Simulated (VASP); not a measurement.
# LiAlAu (P6_3/mmc) in VASP: a series of runs

Runs on LiAlAu. Level: PBEsol. Tasks: single point.

Everything below comes from runs of VASP 6.6.1. Logs are shortened: lines on timing, memory, paths and dates and some standing lists are left out, and cuts for length are marked.

**1. The cell of the first run**

It takes space group P6_3/mmc (No. 194, hexagonal). The conventional cell has a = 4.368 Å, b = 4.368 Å, c = 5.540 Å, α = 90.00°, β = 90.00°, γ = 120.00°. Li (site symmetry -6m2) has 5 Al at 2.52 to 2.77 Å and 6 Au at 2.88 Å within 3.3 Å. Al (site symmetry -6m2) has 5 Li at 2.52 to 2.77 Å and 6 Au at 2.88 Å within 3.3 Å. Au (site symmetry -3m) has 2 Au at 2.77 Å and 6 Li at 2.88 Å and 6 Al at 2.88 Å within 3.7 Å.

**2. Single point, PBEsol**

Input file INCAR:

```
SYSTEM = LiAlAu
PREC = Accurate ; ENCUT = 520
EDIFF = 1E-6 ; ISMEAR = -1
SIGMA = 0.1 ; LREAL = .False.
LASPH = .True. ; NELM = 80
ALGO = Normal ; ISIF = 2
LWAVE = .False. ; LCHARG = .False.
GGA = PS ; NBANDS = 26
```

Input file KPOINTS:

```
Automatic mesh
0
Gamma
  3 3 2
  0 0 0
```

Input file POSCAR:

```
LiAlAu
1.0
    4.3678320000      0.0000000000      0.0000000000
   -2.1839160000      3.7826540000      0.0000000000
    0.0000000000      0.0000000000      5.5397570000
Li Al Au
2 2 2
Direct
    0.3333333333      0.6666666667      0.7500000000
    0.6666666667      0.3333333333      0.2500000000
    0.3333333333      0.6666666667      0.2500000000
    0.6666666667      0.3333333333      0.7500000000
    0.0000000000      0.0000000000      0.0000000000
    0.0000000000      0.0000000000      0.5000000000
```

Potentials or basis: VASP PAW PBE potentials, release 64 (Li_sv, Al, Au).

On the command line:

```console
> cat potpaw_PBE.64/Li_sv/POTCAR potpaw_PBE.64/Al/POTCAR potpaw_PBE.64/Au/POTCAR > POTCAR
> mpirun -np 1 vasp_std > vasp.out
```

OUTCAR:

```text
SYSTEM = LiAlAu
   PREC = Accurate
   ENCUT = 520
   EDIFF = 1E-6
   ISMEAR = -1
   LREAL = .False.
   LASPH = .True.
   NELM = 80
   ISIF = 2
   GGA = PS

 ion  position               nearest neighbor table
   1  0.333  0.667  0.750-   4 2.52   4 2.52   4 2.52   3 2.77   3 2.77   5 2.88   6 2.88   6 2.88
                             5 2.88   6 2.88   5 2.88
   2  0.667  0.333  0.250-   3 2.52   3 2.52   3 2.52   4 2.77   4 2.77   5 2.88   6 2.88   5 2.88
                             6 2.88   5 2.88   6 2.88
   3  0.333  0.667  0.250-   2 2.52   2 2.52   2 2.52   1 2.77   1 2.77   5 2.88   6 2.88   6 2.88
                             5 2.88   6 2.88   5 2.88
   4  0.667  0.333  0.750-   1 2.52   1 2.52   1 2.52   2 2.77   2 2.77   5 2.88   6 2.88   5 2.88
                             6 2.88   5 2.88   6 2.88
   5  0.000  0.000  0.000-   6 2.77   6 2.77   3 2.88   4 2.88   1 2.88   2 2.88   2 2.88   4 2.88
                             1 2.88   3 2.88   2 2.88   4 2.88   1 2.88   3 2.88
   6  0.000  0.000  0.500-   5 2.77   5 2.77   3 2.88   4 2.88   1 2.88   2 2.88   2 2.88   4 2.88
                             1 2.88   3 2.88   2 2.88   4 2.88   1 2.88   3 2.88

  LATTYP: Found a hexagonal cell.
 ALAT       =     4.3678320000
 C/A-ratio  =     1.2683081675

  Lattice vectors:

 A1 = (   4.3678320000,   0.0000000000,   0.0000000000)
 A2 = (  -2.1839160000,   3.7826540000,   0.0000000000)
 A3 = (   0.0000000000,   0.0000000000,   5.5397570000)

Analysis of symmetry for initial positions (statically):
=====================================================================
 Subroutine PRICEL returns:
 Original cell was already a primitive cell.

 Routine SETGRP: Setting up the symmetry group for a
 hexagonal supercell.

 Subroutine GETGRP returns: Found 24 space group operations
 (whereof 12 operations were pure point group operations)
 out of a pool of 24 trial point group operations.

The static configuration has the point symmetry D_3d.
 The point group associated with its full space group is D_6h.

Analysis of symmetry for dynamics (positions and initial velocities):
=====================================================================
 Subroutine PRICEL returns:
 Original cell was already a primitive cell.

 Routine SETGRP: Setting up the symmetry group for a
 hexagonal supercell.

 Subroutine GETGRP returns: Found 24 space group operations
 (whereof 12 operations were pure point group operations)
 out of a pool of 24 trial point group operations.

The dynamic configuration has the point symmetry D_3d.
 The point group associated with its full space group is D_6h.

 Subroutine INISYM returns: Found 24 space group operations
 (whereof 12 operations are pure point group operations),
 and found     1 'primitive' translations

----------------------------------------------------------------------------------------

                                     Primitive cell

  volume of cell :      91.5278

  direct lattice vectors                    reciprocal lattice vectors
     4.367832000  0.000000000  0.000000000     0.228946535  0.132182325  0.000000000
    -2.183916000  3.782654000  0.000000000     0.000000000  0.264364650  0.000000000
     0.000000000  0.000000000  5.539757000     0.000000000  0.000000000  0.180513333

  length of vectors
     4.367832000  4.367832458  5.539757000     0.264364677  0.264364650  0.180513333

  position of ions in fractional coordinates (direct lattice)
     0.333333333  0.666666667  0.750000000
     0.666666667  0.333333333  0.250000000
     0.333333333  0.666666667  0.250000000
     0.666666667  0.333333333  0.750000000
     0.000000000  0.000000000  0.000000000
     0.000000000  0.000000000  0.500000000

  ion indices of the primitive-cell ions
   primitive index   ion index
                 1           1
                 2           2
                 3           3
                 4           4
                 5           5
                 6           6

----------------------------------------------------------------------------------------

 KPOINTS: Automatic mesh

Automatic generation of k-mesh.
 Grid dimensions read from file:
 generate k-points for:    3    3    2

 Generating k-lattice:

  Cartesian coordinates                     Fractional coordinates (reciprocal lattice)
     0.076315512  0.044060775  0.000000000     0.333333333  0.000000000  0.000000000
     0.000000000  0.088121550  0.000000000     0.000000000  0.333333333  0.000000000
     0.000000000  0.000000000  0.090256666     0.000000000  0.000000000  0.500000000

  Length of vectors
     0.088121559  0.088121550  0.090256666

  Shift w.r.t. Gamma in fractional coordinates (k-lattice)
     0.000000000  0.000000000  0.000000000

 Subroutine IBZKPT returns following result:
 ===========================================

 Found      6 irreducible k-points:

 Following reciprocal coordinates:
            Coordinates               Weight
  0.000000  0.000000  0.000000      1.000000
  0.333333  0.000000  0.000000      6.000000
  0.333333  0.333333  0.000000      2.000000
  0.000000  0.000000  0.500000      1.000000
  0.333333  0.000000  0.500000      6.000000
  0.333333  0.333333  0.500000      2.000000
   k-points           NKPTS =      6   k-points in BZ     NKDIM =      6   number of bands    NBANDS=     26
   number of dos      NEDOS =    301   number of ions     NIONS =      6
   total plane-waves  NPLWV =  43008
   dimension x,y,z NGX =    32 NGY =   32 NGZ =   42
   dimension x,y,z NGXF=    64 NGYF=   64 NGZF=   84
   ions per type =               2   2   2
   NGX,Y,Z   is equivalent  to a cutoff of  12.18, 12.18, 12.60 a.u.
   NGXF,Y,Z  is equivalent  to a cutoff of  24.36, 24.36, 25.21 a.u.
 SYSTEM =  LiAlAu
   PREC   = accura    normal or accurate (medium, high low for compatibility)
   ISTART =      0    job   : 0-new  1-cont  2-samecut
   ICHARG =      2    charge: 1-file 2-atom 10-const
   ISPIN  =      1    spin polarized calculation?
   LNONCOLLINEAR =      F non collinear calculations
   LSORBIT =      F    spin-orbit coupling
   LASPH  =      T    aspherical Exc in radial PAW
   ENCUT  =  520.0 eV  38.22 Ry    6.18 a.u.   8.12  8.12 10.30*2*pi/ulx,y,z
   NELM   =     80;   NELMIN=  2; NELMDL= -5     # of ELM steps
   EDIFF  = 0.1E-05   stopping-criterion for ELM
   LREAL  =      F    real-space projection
   EDIFFG = 0.1E-04   stopping-criterion for IOM
   NSW    =      0    number of steps for IOM
   IBRION =     -1    ionic relax: 0-MD 1-quasi-New 2-CG
   NFREE  =      0    steps in history (QN), initial steepest desc. (CG)
   ISIF   =      2    stress and relaxation
   ISYM   =      2    0-nonsym 1-usesym 2-fastsym
   POTIM  = 0.5000    time-step for ionic-motion
   TEBEG  =    0.0;   TEEND  =   0.0 temperature during run
   PSTRESS=    0.0 pullay stress
   NELECT =      34.0000    total number of electrons
   NUPDOWN=      -1.0000    fix difference up-down
   EMIN   =  10.00;   EMAX   =-10.00  energy-range for DOS
   EFERMI =   0.00;   METHOD = LEGACY
   ISMEAR =    -1;   SIGMA  =   0.10  broadening in eV -4-tet -1-fermi 0-gaus
   EFERMI_NEDOS =   21; number of points for ismear=-14 and -15
   IALGO  =     38    algorithm
   IMIX   =      4    mixing-type and parameters
     AMIX     =   0.40;   BMIX     =  1.00
     AMIX_MAG =   1.60;   BMIX_MAG =  1.00
  volume/ion in A,a.u.               =      15.25       102.94
  Fermi-wavevector in a.u.,A,eV,Ry     =   1.176838  2.223902 18.843360  1.384948
  Thomas-Fermi vector in A             =   2.313195
   LORBIT       =      0    0 simple, 1 ext, 2 COOP (PROOUT), +10 PAW based schemes
   GGA     = PS    functional components
   LHFCALC =     F    Hartree Fock is set to
   AEXX    =    0.0000 exact exchange contribution
   IVDW    =     0    specifies the selected vdW correction
   LEPSILON=     F    determine dielectric tensor
   LRPA    =     F    only Hartree local field effects (RPA)
 non-spin polarized calculation
  energy-cutoff  :      520.00
  volume of cell :       91.53
 maximum number of plane-waves:      2484
   NGX = 17   NGY = 17   NGZ = 21

 number of electron      33.9999992 magnetization

 Free energy of the ion-electron system (eV)
  ---------------------------------------------------
  ext. energy  EPLUGINS =         0.00000000
  ---------------------------------------------------
  free energy    TOTEN  =       -22.03934498 eV

  energy without entropy =      -21.93956420  energy(sigma->0) =      -21.98945459

 E-fermi :   7.6183     XC(G=0): -10.7772

 val. band max:        7.5898499701   @ k =   0.3333   0.0000   0.5000
 cond. band min:       7.9854212366   @ k =   0.0000   0.0000   0.0000
 fundamental gap:      0.3955712665
 Fermi energy:         7.6182559618

 k-point     1 :       0.0000    0.0000    0.0000
  band No.  band energies     occupation
      1     -38.1653      2.00000
      2     -38.1630      2.00000
      3      -2.3618      2.00000
      4       0.4907      2.00000
      5       1.0617      2.00000
      6       1.0617      2.00000
[... 18 lines left out ...]
     25      13.9910      0.00000
     26      13.9910      0.00000

 k-point     2 :       0.3333    0.0000    0.0000
  band No.  band energies     occupation
      1     -38.1646      2.00000
      2     -38.1634      2.00000
      3      -1.4247      2.00000
      4       0.3311      2.00000
      5       0.5980      2.00000
      6       0.9693      2.00000
[... 18 lines left out ...]
     25      13.4686      0.00000
     26      14.3262      0.00000

 k-point     3 :       0.3333    0.3333    0.0000
  band No.  band energies     occupation
      1     -38.1639      2.00000
      2     -38.1639      2.00000
      3      -0.5371      2.00000
      4       0.2439      2.00000
      5       0.2439      2.00000
      6       1.3129      2.00000
[... 18 lines left out ...]
     25      14.5304      0.00000
     26      17.2365      0.00000

 k-point     4 :       0.0000    0.0000    0.5000
  band No.  band energies     occupation
      1     -38.1642      2.00000
      2     -38.1642      2.00000
      3      -1.0841      2.00000
      4      -1.0841      2.00000
      5       1.7849      2.00000
      6       1.7849      2.00000
[... 18 lines left out ...]
     25      11.0999      0.00000
     26      11.0999      0.00000

 k-point     5 :       0.3333    0.0000    0.5000
  band No.  band energies     occupation
      1     -38.1639      2.00000
      2     -38.1639      2.00000
      3      -0.2354      2.00000
      4      -0.2354      2.00000
      5       1.4574      2.00000
      6       1.4574      2.00000
[... 18 lines left out ...]
     25      14.2433      0.00000
     26      14.2433      0.00000

 k-point     6 :       0.3333    0.3333    0.5000
  band No.  band energies     occupation
      1     -38.1638      2.00000
      2     -38.1638      2.00000
      3       0.4031      2.00000
      4       0.4031      2.00000
      5       1.5325      2.00000
      6       1.5325      2.00000
[... 18 lines left out ...]
     25      14.4088      0.00000
     26      14.4241      0.00000

------------------------ aborting loop because EDIFF is reached ----------------------------------------

  FORCE on cell =-STRESS in cart. coord.  units (eV):
  Direction    XX          YY          ZZ          XY          YZ          ZX
  --------------------------------------------------------------------------------------
  -------------------------------------------------------------------------------------
  Total       -2.8894559     -2.8894567     -3.7253608      0.0000000     -0.0000000      0.0000000
  in kB      -50.5793667    -50.5793809    -65.2117205      0.0000000     -0.0000000      0.0000000
  external PRESSURE =     -55.4568227 kB  Pullay stress =       0.0000000 kB

 VOLUME and BASIS-vectors are now :
 -----------------------------------------------------------------------------
  energy-cutoff  :      520.00
  volume of cell :       91.53
      direct lattice vectors                 reciprocal lattice vectors
     4.367832000  0.000000000  0.000000000     0.228946535  0.132182325  0.000000000
    -2.183916000  3.782654000  0.000000000     0.000000000  0.264364650  0.000000000
     0.000000000  0.000000000  5.539757000     0.000000000  0.000000000  0.180513333

 POSITION                                       TOTAL-FORCE (eV/Angst)
 -----------------------------------------------------------------------------------
     -0.00000      2.52177      4.15482         0.000000      0.000000     -0.000000
      2.18392      1.26088      1.38494        -0.000000     -0.000000      0.000000
     -0.00000      2.52177      1.38494         0.000000      0.000000     -0.000000
      2.18392      1.26088      4.15482        -0.000000     -0.000000     -0.000000
      0.00000      0.00000      0.00000        -0.000000      0.000000      0.000000
      0.00000      0.00000      2.76988        -0.000000      0.000000      0.000000
 -----------------------------------------------------------------------------------
    total drift:                               -0.000000     -0.000000      0.000000

  FREE ENERGIE OF THE ION-ELECTRON SYSTEM (eV)
  ---------------------------------------------------
  free  energy   TOTEN  =       -22.0393449773 eV

  energy  without entropy=      -21.9395641959  energy(sigma->0) =      -21.98945459
```

Wall time 30 s (1 thread of Intel Xeon 8259CL, shared host); peak memory 0.2 GiB.

What came out:

```
Free energy            : -22.0393 eV
Band gap on the k mesh : zero (bands 17 and 18 overlap by 4.49 eV)
```

Levels at points of the mesh, in eV from the Fermi level:
```csv
k point,band 13,band 14,band 15,band 16,band 17,band 18,band 19,band 20,band 21,band 22
"(0.00, 0.00, 0.00)",-4.27,-4.27,-1.47,0.37,0.37,2.03,2.03,2.76,2.99,2.99
"(0.00, 0.00, 0.50)",-5.53,-5.53,0.98,0.98,2.19,2.19,2.19,2.19,2.97,2.97
```

Caveat: the k points lie up to 0.57 Å⁻¹ apart, too coarse for converged energies and pressures of a metal; the cutoff is under 1.25 times the usual one of these potentials, so pressure, stress and relaxed cells hold a basis-set (Pulay) error; the PAW data sets were made with another functional, which shifts forces and pressure a little; spin-orbit coupling is left out, which moves the levels of the heavy elements.

(Continued in part 2 of 2.)
